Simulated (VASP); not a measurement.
# W3N4 (P1) in VASP: notebook, part 2 of 2

VASP 6.6.1. Earlier steps stand in the parts before.

## (4) Single point, PBEsol

The input, INCAR:

```
SYSTEM = W3N4
PREC = Accurate ; ENCUT = 520
EDIFF = 1E-6 ; ISMEAR = -1
SIGMA = 0.05 ; LREAL = .False.
LASPH = .True. ; NELM = 80
ALGO = Normal ; ISIF = 2
LWAVE = .False. ; LCHARG = .True.
GGA = PS ; LELF = .True.
LVHAR = .True. ; NBANDS = 40
```

The input, KPOINTS:

```
regular mesh
0
Gamma
  4 4 4
  0 0 0
```

The input, POSCAR:

```
W3N4
1.0
    4.1711986900      0.0000000000      0.0000000000
    0.0000000000      4.1711986900      0.0000000000
    0.0000000000      0.0000000000      4.1711986900
N W
4 3
Direct
    0.5270974037      0.5525018517      0.5166668289
    0.4914460212     -0.0185100269     -0.0077723461
   -0.0035481407      0.4848133955     -0.0042479396
   -0.0071811492     -0.0221159448      0.4893159381
    0.4915845905      0.4890714041      0.0079317727
    0.0148693468      0.4805177478      0.4983852735
    0.4929506247      0.0306628884      0.4941430877
```

Potentials or basis: VASP PAW PBE potentials, release 64 (N, W_sv).

Command:

```console
cat potpaw_PBE.64/N/POTCAR potpaw_PBE.64/W_sv/POTCAR > POTCAR
mpirun -np 1 vasp_std > vasp.out
```

OUTCAR:

```text
SYSTEM = W3N4
   PREC = Accurate
   ENCUT = 520
   EDIFF = 1E-6
   ISMEAR = -1
   LREAL = .False.
   LASPH = .True.
   NELM = 80
   ISIF = 2
   GGA = PS

 ion  position               nearest neighbor table
   1  0.527  0.553  0.517-   7 2.00   6 2.06   5 2.07   5 2.14   6 2.16   7 2.18
   2  0.491  0.981  0.992-   5 2.06   7 2.09   7 2.10   5 2.12
   3  0.996  0.485  0.996-   5 2.07   6 2.08   6 2.10   5 2.11
   4  0.993  0.978  0.489-   6 2.08   7 2.10   7 2.10   6 2.10
   5  0.492  0.489  0.008-   2 2.06   3 2.07   1 2.07   3 2.11   2 2.12   1 2.14   7 2.79   6 2.85
                             7 2.87   6 2.91   6 2.99   7 3.04   6 3.05   7 3.11
   6  0.015  0.481  0.498-   1 2.06   3 2.08   4 2.08   3 2.10   4 2.10   1 2.16   7 2.74   5 2.85
                             7 2.87   5 2.91   5 2.99   7 3.04   5 3.05   7 3.16
   7  0.493  0.031  0.494-   1 2.00   2 2.09   4 2.10   4 2.10   2 2.10   1 2.18   6 2.74   5 2.79
                             5 2.87   6 2.87   5 3.04   6 3.04   5 3.11   6 3.16

  LATTYP: Found a simple cubic cell.
 ALAT       =     4.1711986900

  Lattice vectors:

 A1 = (   4.1711986900,   0.0000000000,   0.0000000000)
 A2 = (   0.0000000000,   4.1711986900,   0.0000000000)
 A3 = (   0.0000000000,   0.0000000000,   4.1711986900)

Analysis of symmetry for initial positions (statically):
=====================================================================
 Subroutine PRICEL returns:
 Original cell was already a primitive cell.

 Routine SETGRP: Setting up the symmetry group for a
 simple cubic supercell.

 Subroutine GETGRP returns: Found  1 space group operations
 (whereof  1 operations were pure point group operations)
 out of a pool of 48 trial point group operations.

The static configuration has the point symmetry C_1 .

Analysis of symmetry for dynamics (positions and initial velocities):
=====================================================================
 Subroutine PRICEL returns:
 Original cell was already a primitive cell.

 Routine SETGRP: Setting up the symmetry group for a
 simple cubic supercell.

 Subroutine GETGRP returns: Found  1 space group operations
 (whereof  1 operations were pure point group operations)
 out of a pool of 48 trial point group operations.

The dynamic configuration has the point symmetry C_1 .

 Subroutine INISYM returns: Found  1 space group operations
 (whereof  1 operations are pure point group operations),
 and found     1 'primitive' translations

----------------------------------------------------------------------------------------

                                     Primitive cell

  volume of cell :      72.5743

  direct lattice vectors                    reciprocal lattice vectors
     4.171198690  0.000000000  0.000000000     0.239739239  0.000000000  0.000000000
     0.000000000  4.171198690  0.000000000     0.000000000  0.239739239  0.000000000
     0.000000000  0.000000000  4.171198690     0.000000000  0.000000000  0.239739239

  length of vectors
     4.171198690  4.171198690  4.171198690     0.239739239  0.239739239  0.239739239

  position of ions in fractional coordinates (direct lattice)
     0.527097404  0.552501852  0.516666829
     0.491446021  0.981489973  0.992227654
     0.996451859  0.484813395  0.995752060
     0.992818851  0.977884055  0.489315938
     0.491584590  0.489071404  0.007931773
[... 46 lines left out ...]
  0.000000  0.500000  0.000000      1.000000
[... 16 lines left out ...]
  0.250000  0.250000  0.250000      2.000000
 -0.250000  0.250000  0.250000      2.000000
 [... further k-points ...]
   k-points           NKPTS =     36   k-points in BZ     NKDIM =     36   number of bands    NBANDS=     40
   number of dos      NEDOS =    301   number of ions     NIONS =      7
   total plane-waves  NPLWV =  32768
   dimension x,y,z NGX =    32 NGY =   32 NGZ =   32
   dimension x,y,z NGXF=    64 NGYF=   64 NGZF=   64
   ions per type =               4   3
   NGX,Y,Z   is equivalent  to a cutoff of  12.75, 12.75, 12.75 a.u.
   NGXF,Y,Z  is equivalent  to a cutoff of  25.51, 25.51, 25.51 a.u.
 SYSTEM =  W3N4
   PREC   = accura    normal or accurate (medium, high low for compatibility)
   ISTART =      0    job   : 0-new  1-cont  2-samecut
   ICHARG =      2    charge: 1-file 2-atom 10-const
   ISPIN  =      1    spin polarized calculation?
   LNONCOLLINEAR =      F non collinear calculations
   LSORBIT =      F    spin-orbit coupling
   LASPH  =      T    aspherical Exc in radial PAW
   ENCUT  =  520.0 eV  38.22 Ry    6.18 a.u.   7.76  7.76  7.76*2*pi/ulx,y,z
   NELM   =     80;   NELMIN=  2; NELMDL= -5     # of ELM steps
   EDIFF  = 0.1E-05   stopping-criterion for ELM
   LREAL  =      F    real-space projection
   EDIFFG = 0.1E-04   stopping-criterion for IOM
   NSW    =      0    number of steps for IOM
   IBRION =     -1    ionic relax: 0-MD 1-quasi-New 2-CG
   NFREE  =      0    steps in history (QN), initial steepest desc. (CG)
   ISIF   =      2    stress and relaxation
   ISYM   =      2    0-nonsym 1-usesym 2-fastsym
   POTIM  = 0.5000    time-step for ionic-motion
   TEBEG  =    0.0;   TEEND  =   0.0 temperature during run
   PSTRESS=    0.0 pullay stress
   NELECT =      62.0000    total number of electrons
   NUPDOWN=      -1.0000    fix difference up-down
   EMIN   =  10.00;   EMAX   =-10.00  energy-range for DOS
   EFERMI =   0.00;   METHOD = LEGACY
   ISMEAR =    -1;   SIGMA  =   0.05  broadening in eV -4-tet -1-fermi 0-gaus
   EFERMI_NEDOS =   21; number of points for ismear=-14 and -15
   IALGO  =     38    algorithm
   IMIX   =      4    mixing-type and parameters
     AMIX     =   0.40;   BMIX     =  1.00
     AMIX_MAG =   1.60;   BMIX_MAG =  1.00
  volume/ion in A,a.u.               =      10.37        69.97
  Fermi-wavevector in a.u.,A,eV,Ry     =   1.553381  2.935464 32.830736  2.412991
  Thomas-Fermi vector in A             =   2.657620
   LORBIT       =      0    0 simple, 1 ext, 2 COOP (PROOUT), +10 PAW based schemes
   GGA     = PS    functional components
   LHFCALC =     F    Hartree Fock is set to
   AEXX    =    0.0000 exact exchange contribution
   IVDW    =     0    specifies the selected vdW correction
   LEPSILON=     F    determine dielectric tensor
   LRPA    =     F    only Hartree local field effects (RPA)
 non-spin polarized calculation
  energy-cutoff  :      520.00
  volume of cell :       72.57
 maximum number of plane-waves:      1972
   NGX = 15   NGY = 15   NGZ = 15

 number of electron      62.0000001 magnetization

 Free energy of the ion-electron system (eV)
  ---------------------------------------------------
  ext. energy  EPLUGINS =         0.00000000
  ---------------------------------------------------
  free energy    TOTEN  =       -77.60227314 eV

  energy without entropy =      -77.57081094  energy(sigma->0) =      -77.58654204

 E-fermi :  10.6216     XC(G=0): -13.3667

 val. band max:       10.5861382701   @ k =   0.5000   0.2500   0.0000
 cond. band min:      10.6300740645   @ k =  -0.2500   0.5000   0.0000
 fundamental gap:      0.0439357944
 Fermi energy:        10.6215921424

 k-point     1 :       0.0000    0.0000    0.0000
  band No.  band energies     occupation
      1     -64.8767      2.00000
      2     -64.7903      2.00000
      3     -64.6594      2.00000
      4     -29.5595      2.00000
      5     -29.5183      2.00000
      6     -29.4228      2.00000
[... 1021 lines left out ...]
     39      15.1730      0.00000
     40      16.0030      0.00000

 [... further k-points ...]

------------------------ aborting loop because EDIFF is reached ----------------------------------------

  FORCE on cell =-STRESS in cart. coord.  units (eV):
  Direction    XX          YY          ZZ          XY          YZ          ZX
  --------------------------------------------------------------------------------------
  -------------------------------------------------------------------------------------
  Total        0.3733773      6.4798355     -1.6402472      0.5241151      0.3505389      0.3218894
  in kB        8.2428209    143.0513398    -36.2107284     11.5705657      7.7386305      7.1061552
  external PRESSURE =      38.3611441 kB  Pullay stress =       0.0000000 kB

 VOLUME and BASIS-vectors are now :
 -----------------------------------------------------------------------------
  energy-cutoff  :      520.00
  volume of cell :       72.57
      direct lattice vectors                 reciprocal lattice vectors
     4.171198690  0.000000000  0.000000000     0.239739239  0.000000000  0.000000000
     0.000000000  4.171198690  0.000000000     0.000000000  0.239739239  0.000000000
     0.000000000  0.000000000  4.171198690     0.000000000  0.000000000  0.239739239

 POSITION                                       TOTAL-FORCE (eV/Angst)
 -----------------------------------------------------------------------------------
      2.19863      2.30460      2.15512        -0.161215     -0.514075     -0.154875
      2.04992      4.09399      4.13878         0.148105      0.247136     -0.089952
      4.15640      2.02225      4.15348        -0.397479      0.113731     -0.151670
      4.14124      4.07895      2.04103        -0.173695      0.180507      0.271763
      2.05050      2.04001      0.03308        -0.432161     -1.064190      1.322736
      0.06202      2.00434      2.07886         1.803971     -0.577038     -0.533009
      2.05619      0.12790      2.06117        -0.787525      1.613929     -0.664992
 -----------------------------------------------------------------------------------
    total drift:                               -0.000151     -0.000409      0.000274

  FREE ENERGIE OF THE ION-ELECTRON SYSTEM (eV)
  ---------------------------------------------------
  free  energy   TOTEN  =       -77.6022731439 eV

  energy  without entropy=      -77.5708109404  energy(sigma->0) =      -77.58654204
```

Wall time 35 s (1 thread of Intel Xeon 6975P-C (Granite Rapids), shared host); peak memory 0.22 GiB.

What came out:

* Free energy: -77.6023 eV
* Pressure: 3.8 GPa
* Largest force: 1.968 eV/Å
* Band gap on the k mesh: none (metal or under the smearing width)

Forces in eV/Å, atoms in the order of the input:
```
N   -0.161 -0.514 -0.155
N    0.148  0.247 -0.090
N   -0.397  0.114 -0.152
N   -0.174  0.181  0.272
W   -0.432 -1.064  1.323
W    1.804 -0.577 -0.533
W   -0.788  1.614 -0.665
```

Stress tensor (GPa, compression positive):
```
 0.82  1.16  0.71
 1.16 14.31  0.77
 0.71  0.77 -3.62
```

Caveat: the k mesh is coarse (spacing up to 0.38 Å⁻¹), so the values aren't converged; the PAW data sets were made with another functional, which shifts forces and pressure a little.

## (5) Molecular dynamics, PBEsol

The input, INCAR:

```
PREC = Accurate ; ENCUT = 520
EDIFF = 1E-5 ; ISMEAR = -1
SIGMA = 0.05 ; LREAL = False
LASPH = True ; NELM = 60
ALGO = Normal ; ISIF = 2
LWAVE = False ; LCHARG = True
GGA = PS ; IBRION = 0
NSW = 20 ; POTIM = 2.0
TEBEG = 300.0 ; TEEND = 300.0
ISYM = 0 ; NELMIN = 4
RANDOM_SEED = 545635 0 0 ; MDALGO = 1
ANDERSEN_PROB = 0.0
```

The input, KPOINTS:

```
regular mesh
0
Gamma
  4 4 4
```

The input, POSCAR:

```
W3N4
1.0
    4.1711986900      0.0000000000      0.0000000000
    0.0000000000      4.1711986900      0.0000000000
    0.0000000000      0.0000000000      4.1711986900
N W
4 3
Direct
    0.5000000000      0.5000000000      0.5000000000
    0.5000000000      0.0000000000      0.0000000000
    0.0000000000      0.5000000000      0.0000000000
    0.0000000000      0.0000000000      0.5000000000
    0.5000000000      0.5000000000      0.0000000000
    0.0000000000      0.5000000000      0.5000000000
    0.5000000000      0.0000000000      0.5000000000
```

Potentials or basis: VASP PAW PBE potentials, release 64 (N, W_sv).

Command:

```console
cat potpaw_PBE.64/N/POTCAR potpaw_PBE.64/W_sv/POTCAR > POTCAR
mpirun -np 1 vasp_std > vasp.out
```

OUTCAR:

```text
PREC = Accurate
   ENCUT = 520
   EDIFF = 1E-5
   ISMEAR = -1
   LREAL = False
   LASPH = True
   NELM = 60
   ISIF = 2
   GGA = PS
   IBRION = 0
   NSW = 20
   POTIM = 2.0
   TEBEG = 300.0
   ISYM = 0
   NELMIN = 4

 ion  position               nearest neighbor table
   1  0.500  0.500  0.500-   5 2.09   6 2.09   7 2.09   5 2.09   7 2.09   6 2.09
   2  0.500  0.000  0.000-   5 2.09   7 2.09   7 2.09   5 2.09
   3  0.000  0.500  0.000-   5 2.09   6 2.09   6 2.09   5 2.09
   4  0.000  0.000  0.500-   6 2.09   7 2.09   6 2.09   7 2.09
   5  0.500  0.500  0.000-   1 2.09   2 2.09   3 2.09   1 2.09   2 2.09   3 2.09   6 2.95   7 2.95
                             7 2.95   7 2.95   7 2.95   6 2.95   6 2.95   6 2.95
   6  0.000  0.500  0.500-   1 2.09   3 2.09   4 2.09   3 2.09   4 2.09   1 2.09   5 2.95   7 2.95
                             7 2.95   5 2.95   5 2.95   7 2.95   5 2.95   7 2.95
   7  0.500  0.000  0.500-   1 2.09   2 2.09   4 2.09   2 2.09   1 2.09   4 2.09   5 2.95   6 2.95
[... 430 lines left out ...]
 fundamental gap:      0.0296962881
 Fermi energy:        10.6893099590

 k-point     1 :       0.0000    0.0000    0.0000
  band No.  band energies     occupation
      1     -64.8104      2.00000
      2     -64.7370      2.00000
      3     -64.7170      2.00000
      4     -29.4970      2.00000
      5     -29.4792      2.00000
      6     -29.4536      2.00000
[... 949 lines left out ...]
     36      13.0870      0.00000
     37      13.2726      0.00000

 [... further k-points ...]

------------------------ aborting loop because EDIFF is reached ----------------------------------------

  FORCE on cell =-STRESS in cart. coord.  units (eV):
  Direction    XX          YY          ZZ          XY          YZ          ZX
  --------------------------------------------------------------------------------------
  -------------------------------------------------------------------------------------
  Total       -2.2535581      3.3556633      5.1071157      0.1640657     -0.3126889      0.0552323
  in kB      -49.7504146     74.0809143    112.7466493      3.6219775     -6.9030411      1.2193295
  external PRESSURE =      45.6923830 kB  Pullay stress =       0.0000000 kB
[... 28 lines left out ...]
  ENERGY OF THE ELECTRON-ION-THERMOSTAT SYSTEM (eV)
  ---------------------------------------------------
% ion-electron   TOTEN  =       -77.367220  see above
  kinetic energy EKIN   =         0.672531
  kin. lattice  EKIN_LAT=         0.000000  (temperature  867.15 K)
  nose potential ES     =         0.000000
  nose kinetic   EPS    =         0.000000
  ---------------------------------------------------
  total energy   ETOTAL =       -76.694689 eV
```

CONTCAR:

```text
W3N4
   1.00000000000000
     4.1711986899999998    0.0000000000000000    0.0000000000000000
     0.0000000000000000    4.1711986899999998    0.0000000000000000
     0.0000000000000000    0.0000000000000000    4.1711986899999998
  N               W
     4     3
Direct
     0.4933000862403443    0.5340286479003460    0.4607411707656750
     0.5010544681945126   -0.0020404177812525    0.0048430731658432
     0.0162999565258743    0.4934496840448794    0.0192702783977994
    -0.0073514642253328   -0.0156179835879222    0.4955110457612490
     0.5113978443710150    0.5018514611182441   -0.0154924187210275
    -0.0009315633566592    0.4833031380168168    0.5102973377796781
     0.4892821771997193    0.0140975692196015    0.5066903307709061

  0.51936165E-02  0.53679752E-03 -0.19474531E-02
 -0.46140161E-02  0.29450670E-02 -0.13042172E-02
  0.31760153E-02 -0.14254848E-02  0.95068669E-02
  0.59651915E-03  0.10615063E-02  0.73993627E-02
  0.18045176E-02 -0.10323099E-02 -0.42161716E-02
 -0.10970573E-02 -0.32598595E-02  0.14757168E-02
 -0.10388948E-02  0.40547284E-02  0.17005990E-02

           1
   2.00000000000000
  0.10000000E+01  0.00000000E+00  0.00000000E+00  0.00000000E+00
  0.49579031E+00  0.53428603E+00  0.45980741E+00
  0.49884215E+00  0.99937168E+00  0.42177291E-02
  0.17822787E-01  0.49276619E+00  0.23828616E-01
  0.99293455E+00  0.98489099E+00  0.49905888E+00
  0.51226307E+00  0.50135649E+00  0.98248602E+00
  0.99854242E+00  0.48174011E+00  0.51100491E+00
[... 13 lines left out ...]
  0.00000000E+00  0.00000000E+00  0.00000000E+00
  0.00000000E+00  0.00000000E+00  0.00000000E+00
```

Run time: 3.6 min. Hardware: 1 thread of Intel Xeon 6975P-C (Granite Rapids), shared host; peak memory 0.32 GiB.

Step by step:
| step | potential energy change (eV) | largest force (eV/Å) | pressure (GPa) | volume (Å³) | temperature (K) |
| --- | --- | --- | --- | --- | --- |
| 1 | 0.0000 | 0.0000 | 5.17 | 72.57 | 300 |
| 2 | 0.0043 | 0.4172 | 5.26 | 72.57 | 294 |
| 3 | 0.0159 | 0.8355 | 5.39 | 72.57 | 280 |
| 4 | 0.0315 | 1.2126 | 5.72 | 72.57 | 260 |
| 5 | 0.0483 | 1.5257 | 5.97 | 72.57 | 238 |
| 6 | 0.0648 | 1.7899 | 6.26 | 72.57 | 217 |
| 7 | 0.0793 | 2.0126 | 6.61 | 72.57 | 199 |
| 8 | 0.0895 | 2.2062 | 6.85 | 72.57 | 186 |
| 9 | 0.0923 | 2.3808 | 7.09 | 72.57 | 182 |
| 10 | 0.0850 | 2.5364 | 7.17 | 72.57 | 192 |
| 11 | 0.0657 | 2.6722 | 7.17 | 72.57 | 217 |
| 12 | 0.0337 | 2.7865 | 7.03 | 72.57 | 258 |
| 13 | -0.0104 | 2.8894 | 6.78 | 72.57 | 314 |
| 14 | -0.0646 | 3.0419 | 6.44 | 72.57 | 384 |
| 15 | -0.1263 | 3.1610 | 6.06 | 72.57 | 463 |
| 16 | -0.1923 | 3.2381 | 5.66 | 72.57 | 548 |
| 17 | -0.2593 | 3.2706 | 5.28 | 72.57 | 634 |
| 18 | -0.3245 | 3.2532 | 4.96 | 72.57 | 718 |
| 19 | -0.3853 | 3.1910 | 4.72 | 72.57 | 796 |
| 20 | -0.4402 | 3.0856 | 4.57 | 72.57 | 867 |

Caveat: the k mesh is coarse (spacing up to 0.38 Å⁻¹), so the values aren't converged; the PAW data sets were made with another functional, which shifts forces and pressure a little.
